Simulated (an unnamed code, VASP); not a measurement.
**Cross-check of BaZrO3 between VASP and the unnamed code**

Wanted: the spread between two codes on one cell, functional and k mesh. The cell is taken from a series of runs on this material, whose earlier steps may have relaxed, scaled, displaced or heated it; both programs get it as it stands.

Method: plane waves, with VASP 6.6.1 beside it; LDA, in the unnamed code.

**1. Starting point**

It takes space group Pm-3m (No. 221, cubic). The conventional cell has a = 4.063 Å, b = 4.063 Å, c = 4.063 Å, α = 90.00°, β = 90.00°, γ = 90.00°. Nearest to O lie 2 Zr at 2.03 Å and 4 Ba at 2.87 Å. Nearest to Zr lie 6 O at 2.03 Å. Nearest to Ba lie 12 O at 2.87 Å. Farther neighbours and most contacts between anions are not listed.

**2. The unnamed code: zone-centre phonons, LDA**

The unnamed code runs on its PAW soft_1 files.

Second derivatives magnify differences that forces hide, and they need a tight electronic threshold.

Contents of input.yaml:

```yaml
crystal:
  lattice:
    - [4.0628517876, 0.0, 0.0]
    - [0.0, 4.0628517876, 0.0]
    - [0.0, 0.0, 4.0628517876]
  atoms:
    - { symbol: O, position: [0.0, 0.5, 0.5] }
    - { symbol: O, position: [0.5, 0.0, 0.5] }
    - { symbol: O, position: [0.5, 0.5, 0.0] }
    - { symbol: Zr, position: [0.5, 0.5, 0.5] }
    - { symbol: Ba, position: [0.0, 0.0, 0.0] }
kpoints:
  mp_grid: { grid: [8, 8, 8] }
hamiltonian:
  xc: lda
  pseudopotentials: { kind: paw, paw: { folder: soft_1 }, xc_functional: pbe }
scf:
  occupations: { method: fixed }
output:
  eigenvalues: true
phonons:
  method: dfpt
  dielectric: true
  rigid_motions: translations
```

On the command line:

```
$ dft run input.yaml --threads 8 --pin off --max-ram 16384MiB --backend cpu --events-out ev --progress --plain --runs-dir out
```

Numbers of over 12 decimals in the logs are rounded to 6 here.

What it wrote:

```text
Engine: dft, x86_64-unknown-linux-gnu
Pseudopotentials: kind: paw
Pseudopotential: O, paw, valence charge 6, recommended cutoff 420 eV (normal), soft_1/O.paw
Pseudopotential: Zr, paw, valence charge 12, recommended cutoff 420 eV (normal), soft_1/Zr.paw
Pseudopotential: Ba, paw, valence charge 10, recommended cutoff 420 eV (normal), soft_1/Ba.paw
Functional definition: SPW92
  exchange = slater_x
  correlation = pw_c
Crystal: 5 atoms, lattice volume = 67.065 Å³
Basis set: ecut = 420 eV, 1357 PW (Γ), exchange–correlation on 60×60×60 points (8 copies of the dense FFT grid, shifted against one another)
Bands: 25, of which v1, the nominal top of the filled ones, is band 20 counted from 1 (19 counted from 0)
Symmetry: 48 space group operations
k-points: 170 of 512 (irreducible under 2 space group operations, time reversal used)
Non-local potential: O, projectors of the file, l = 0: 2, l = 1: 2, l = 2: 1
Non-local potential: Zr, projectors of the file, l = 0: 3, l = 1: 2, l = 2: 2, l = 3: 1
Non-local potential: Ba, projectors of the file, l = 0: 3, l = 1: 2, l = 2: 2, l = 3: 2
PAW form: soft (Blöchl's): semilocal exchange-correlation on the pseudo side does not see the compensation charge
PAW frozen core: O, regenerated for the run's functional, and the local potential with it (the file was generated under x = pbe(κ = 0.804, μ = 0.219515), c = pbe(β = 0.066725))
PAW frozen core: Zr, regenerated for the run's functional, and the local potential with it (the file was generated under x = pbe(κ = 0.804, μ = 0.219515), c = pbe(β = 0.066725))
PAW frozen core: Ba, regenerated for the run's functional, and the local potential with it (the file was generated under x = pbe(κ = 0.804, μ = 0.219515), c = pbe(β = 0.066725))
PAW one-centre angular grid: O, 110 points (default); XC on 64 Gauss nodes
PAW one-centre angular grid: Zr, 590 points (default); XC on 64 Gauss nodes
PAW one-centre angular grid: Ba, 194 points (default); XC on 64 Gauss nodes
Initial density: superposition of atomic densities (chi_scale 0.1, normalization cell, long waves kept (reshape's long-wave potential 0.00 eV rms))
Initial wavefunctions: pseudopotential atomic-orbital guess
Functional: x = slater, c = lda
SCF iter   1: F=—  HF=-11532.617099 eV  |F-HF|=—  |Δ(HF+E_count)|=         —  Δρ=5.44e-2  dr2=1.32e0  ethr=3.10e-3  ⟨swp⟩=4.8  Hψ=18548  notcnv=0  defer=377
preconditioner: auto → Resta (q_TF=auto, 2.503 Å⁻¹)  ε∞=3.9  [insulator: Δε(μ)=2.898 eV  Ē_g=16.406 eV  n_scr=18 (ndim 8)  ℏωp=28.0 eV  f_vac=0.000  ε∞_Penn≈3.9]
SCF iter   2: F=—  HF=-11532.430974 eV  |F-HF|=—  |Δ(HF+E_count)|=   1.86e-1  Δρ=2.42e-2  dr2=3.46e-1  ethr=3.10e-3  ⟨swp⟩=2.6  Hψ=8212  notcnv=0  defer=303
SCF iter   3: F=—  HF=-11532.402867 eV  |F-HF|=—  |Δ(HF+E_count)|=   2.81e-2  Δρ=1.24e-2  dr2=7.58e-2  ethr=8.66e-4  ⟨swp⟩=2.1  Hψ=6430  notcnv=0  defer=445
SCF iter   4: F=—  HF=-11532.390304 eV  |F-HF|=—  |Δ(HF+E_count)|=   1.26e-2  Δρ=1.81e-3  dr2=1.26e-3  ethr=1.90e-4  ⟨swp⟩=2.4  Hψ=7283  notcnv=0  defer=475
SCF iter   5: F=—  HF=-11532.390687 eV  |F-HF|=—  |Δ(HF+E_count)|=   3.83e-4  Δρ=2.00e-4  dr2=1.73e-5  ethr=3.14e-6  ⟨swp⟩=2.5  Hψ=6957  notcnv=0  defer=485
SCF iter   6: F=—  HF=-11532.390693 eV  |F-HF|=—  |Δ(HF+E_count)|=   5.51e-6  Δρ=2.49e-5  dr2=3.68e-7  ethr=4.33e-8  ⟨swp⟩=2.5  Hψ=5974  notcnv=0  defer=439
SCF iter   7: F=—  HF=-11532.390693 eV  |F-HF|=—  |Δ(HF+E_count)|=   2.99e-7  Δρ=6.05e-6  dr2=2.26e-8  ethr=9.20e-10  ⟨swp⟩=2.1  Hψ=7257  notcnv=0  defer=285
SCF iter   8: F=—  HF=-11532.390693 eV  |F-HF|=—  |Δ(HF+E_count)|=  5.77e-10  Δρ=7.09e-7  dr2=3.41e-10  ethr=5.65e-11  ⟨swp⟩=2.1  Hψ=5500  notcnv=0  defer=285
SCF iter   9: F=-11532.390693 eV  HF=-11532.390693 eV  |F-HF|=2.00e-11  |Δ(HF+E_count)|=  1.09e-11  Δρ=2.38e-7  dr2=3.35e-11  ethr=1.00e-12  ⟨swp⟩=12.9  Hψ=28886  notcnv=0
SCF 1 converged in 9 iterations: F = -11532.390693 eV  dr2 = 3.35e-11
  greatest PAW one-centre occupation: 0.995 electrons in one spin orbital (limit 2), on the Zr atom at site 3 (counted from 0), in its partial waves of l = 0
DFPT response loops at Γ: preconditioner auto → none (the input reference at scf.mixing.eps_inf says where Resta's filter doesn't serve); β = 0.50; Broyden in place of MSR1
SCF converged after 9 iterations
Free energy (F): -11532.390693 eV
Harris-Foulkes:  -11532.390693 eV  (|F-HF|=2.00e-11)
Internal energy: -11532.390693 eV  (E = F + TS)
E sigma→0 (E₀):  -11532.390693 eV
Fermi energy:    10.708704 eV
--- Per-component energies (eV) ---
  E_band       = -47.856107
  E_kinetic    = 992.890855
  E_local      = -1837.076953  (includes V_loc(G=0)·N_el)
  E_nonlocal   = 336.599673
  E_hartree    = 663.173067
  E_xc         = -568.038347
  E_vxc        = -591.318793  (∫ρ·V_xc dr)
  E_paw        = -8341.916971  (= ΣΔE_a)
  E_vpaw       = -275.299172  (= ΣTr[D̂ρ^β])
  E_aug_tail   = 0.002334  (compensation charges beyond the density's cutoff)
  E_ewald      = -2778.968035
  E_core_change = 0.943684  (= ΣΔE_core)
  E_smearing   = -0.000000  (= −TS)
  E_closure    = 0.000000  (closes the sum)
  Σ components = -11532.390693   (vs F -11532.390693, Δ=0.00e0)
--- Band table (eV; the first three rows and the last of 170) ---
  k-point 0: bands = [... 16 lower, 9.5450, 10.6709, 10.6709, 10.6709, 14.0402, 14.0402, 14.0402, 15.4599, ... 1 higher]
  k-point 1: bands = [... 16 lower, 9.4132, 10.1718, 10.6220, 10.6220, 14.0955, 14.4551, 14.4551, 15.7423, ... 1 higher]
  k-point 2: bands = [... 16 lower, 9.1774, 9.4097, 10.5454, 10.5454, 14.2397, 15.4335, 15.4335, 16.4357, ... 1 higher]
  k-point 169: bands = [... 16 lower, 8.2030, 10.7087, 10.7087, 10.7087, 17.1219, 17.1219, 17.1219, 18.5006, ... 1 higher]
--- Phonons (Γ-DFPT): 4 representative perturbations + reference, on 170 of 512 k-points (Σ response iterations 12) ---
  k mesh reduced under 2 symmetry operations, with k and −k counted as one. Each operation leaves every solved perturbation unchanged. A smaller set is not considered because the run solves the response to a homogeneous field
  ASR residual: 1.678e-4 → 0.000e0 eV/Å²; symmetrization residual: 2.483e-6 eV/Å²
  ASR residual per site (eV/Å²): 1.68e-4 1.68e-4 1.68e-4 2.14e-5 2.92e-5
  Γ frequencies (cm⁻¹): 0.00 0.00 0.00 113.36 113.36 113.36 143.61 143.61 143.61 181.56 181.56 181.56 612.09 612.09 612.09
  ε∞ (high-frequency dielectric tensor):
        4.924399    -0.000000     0.000000
        0.000000     4.924399     0.000000
        0.000000     0.000000     4.924399
  ε⁰ (static dielectric tensor: ions relaxed, cell fixed):
       60.519732     0.000000     0.000000
        0.000000    60.519732     0.000000
        0.000000     0.000000    60.519732
  ε⁰ − ε∞ (ionic part):
       55.595333     0.000000     0.000000
        0.000000    55.595333     0.000000
        0.000000     0.000000    55.595333
  softest optical mode at Γ: 113.36 cm⁻¹; the repairs (sum rule, projections) moved no ω² at Γ by more than (1.87 cm⁻¹)²
  Born effective charges Z* (e; rows j = field, columns β = displacement):
    site 0:
        -4.76676    0.00000   -0.00000
        -0.00000   -2.06549    0.00000
         0.00000    0.00000   -2.06549
    site 1:
        -2.06549    0.00000   -0.00000
        -0.00000   -4.76676   -0.00000
         0.00000    0.00000   -2.06549
    site 2:
        -2.06549   -0.00000    0.00000
         0.00000   -2.06549    0.00000
         0.00000    0.00000   -4.76676
    site 3:
         6.11697   -0.00000    0.00000
         0.00000    6.11697    0.00000
         0.00000    0.00000    6.11697
    site 4:
         2.78078   -0.00000   -0.00000
         0.00000    2.78078    0.00000
         0.00000    0.00000    2.78078
  Z* charge neutrality: 1.639e-5 e pre-enforcement
  k-mesh period / interband length: 32.5 Å / 1.52 Å = 21.44 at k = (0.0000, 0.0000, 0.0000), direct gap 3.369 eV — 14 or more, which is no proof of convergence
  optical modes at Γ without the LO–TO term, one row a degenerate level:
      ω (cm⁻¹)  modes    IR ((D/Å)²/amu)
[...]
optical modes at Γ + LO–TO along q̂ = [1.0000, 0.0000, 0.0000]:
      ω (cm⁻¹)  modes    IR ((D/Å)²/amu)
[...]
optical modes at Γ + LO–TO along q̂ = [0.0000, 1.0000, 0.0000]:
      ω (cm⁻¹)  modes    IR ((D/Å)²/amu)
[...]
792.39      1            47.6364
  optical modes at Γ + LO–TO along q̂ = [0.0000, 0.0000, 1.0000]:
      ω (cm⁻¹)  modes    IR ((D/Å)²/amu)
        113.36      2            34.1127
        143.61      3             0.0000
        155.12      1             0.0854
        181.56      2            22.9366
        359.29      1             8.1098
        612.09      2            54.6140
        792.39      1            47.6364
```

Elapsed: 23 s, on 8 threads of Intel Xeon at 2.60GHz (Ice Lake), shared host; peak memory 1.5 GiB.

(Continued in part 2 of 3.)

[Lines on the potential files, build, host, timing and source positions are cut from VASP's logs without a mark.]

[Logs are printed without paths, hosts, clocks, repeated set-up lines and the standing remarks that a program may print on its own settings, such as how far it seeks lower states.]

[Hosts, paths, dates, database ids (printed as entryN), source tags and the programs' standing remarks are cut or masked in the printed files.]

[VASP runs that did not converge can be left out without a line of their own.]
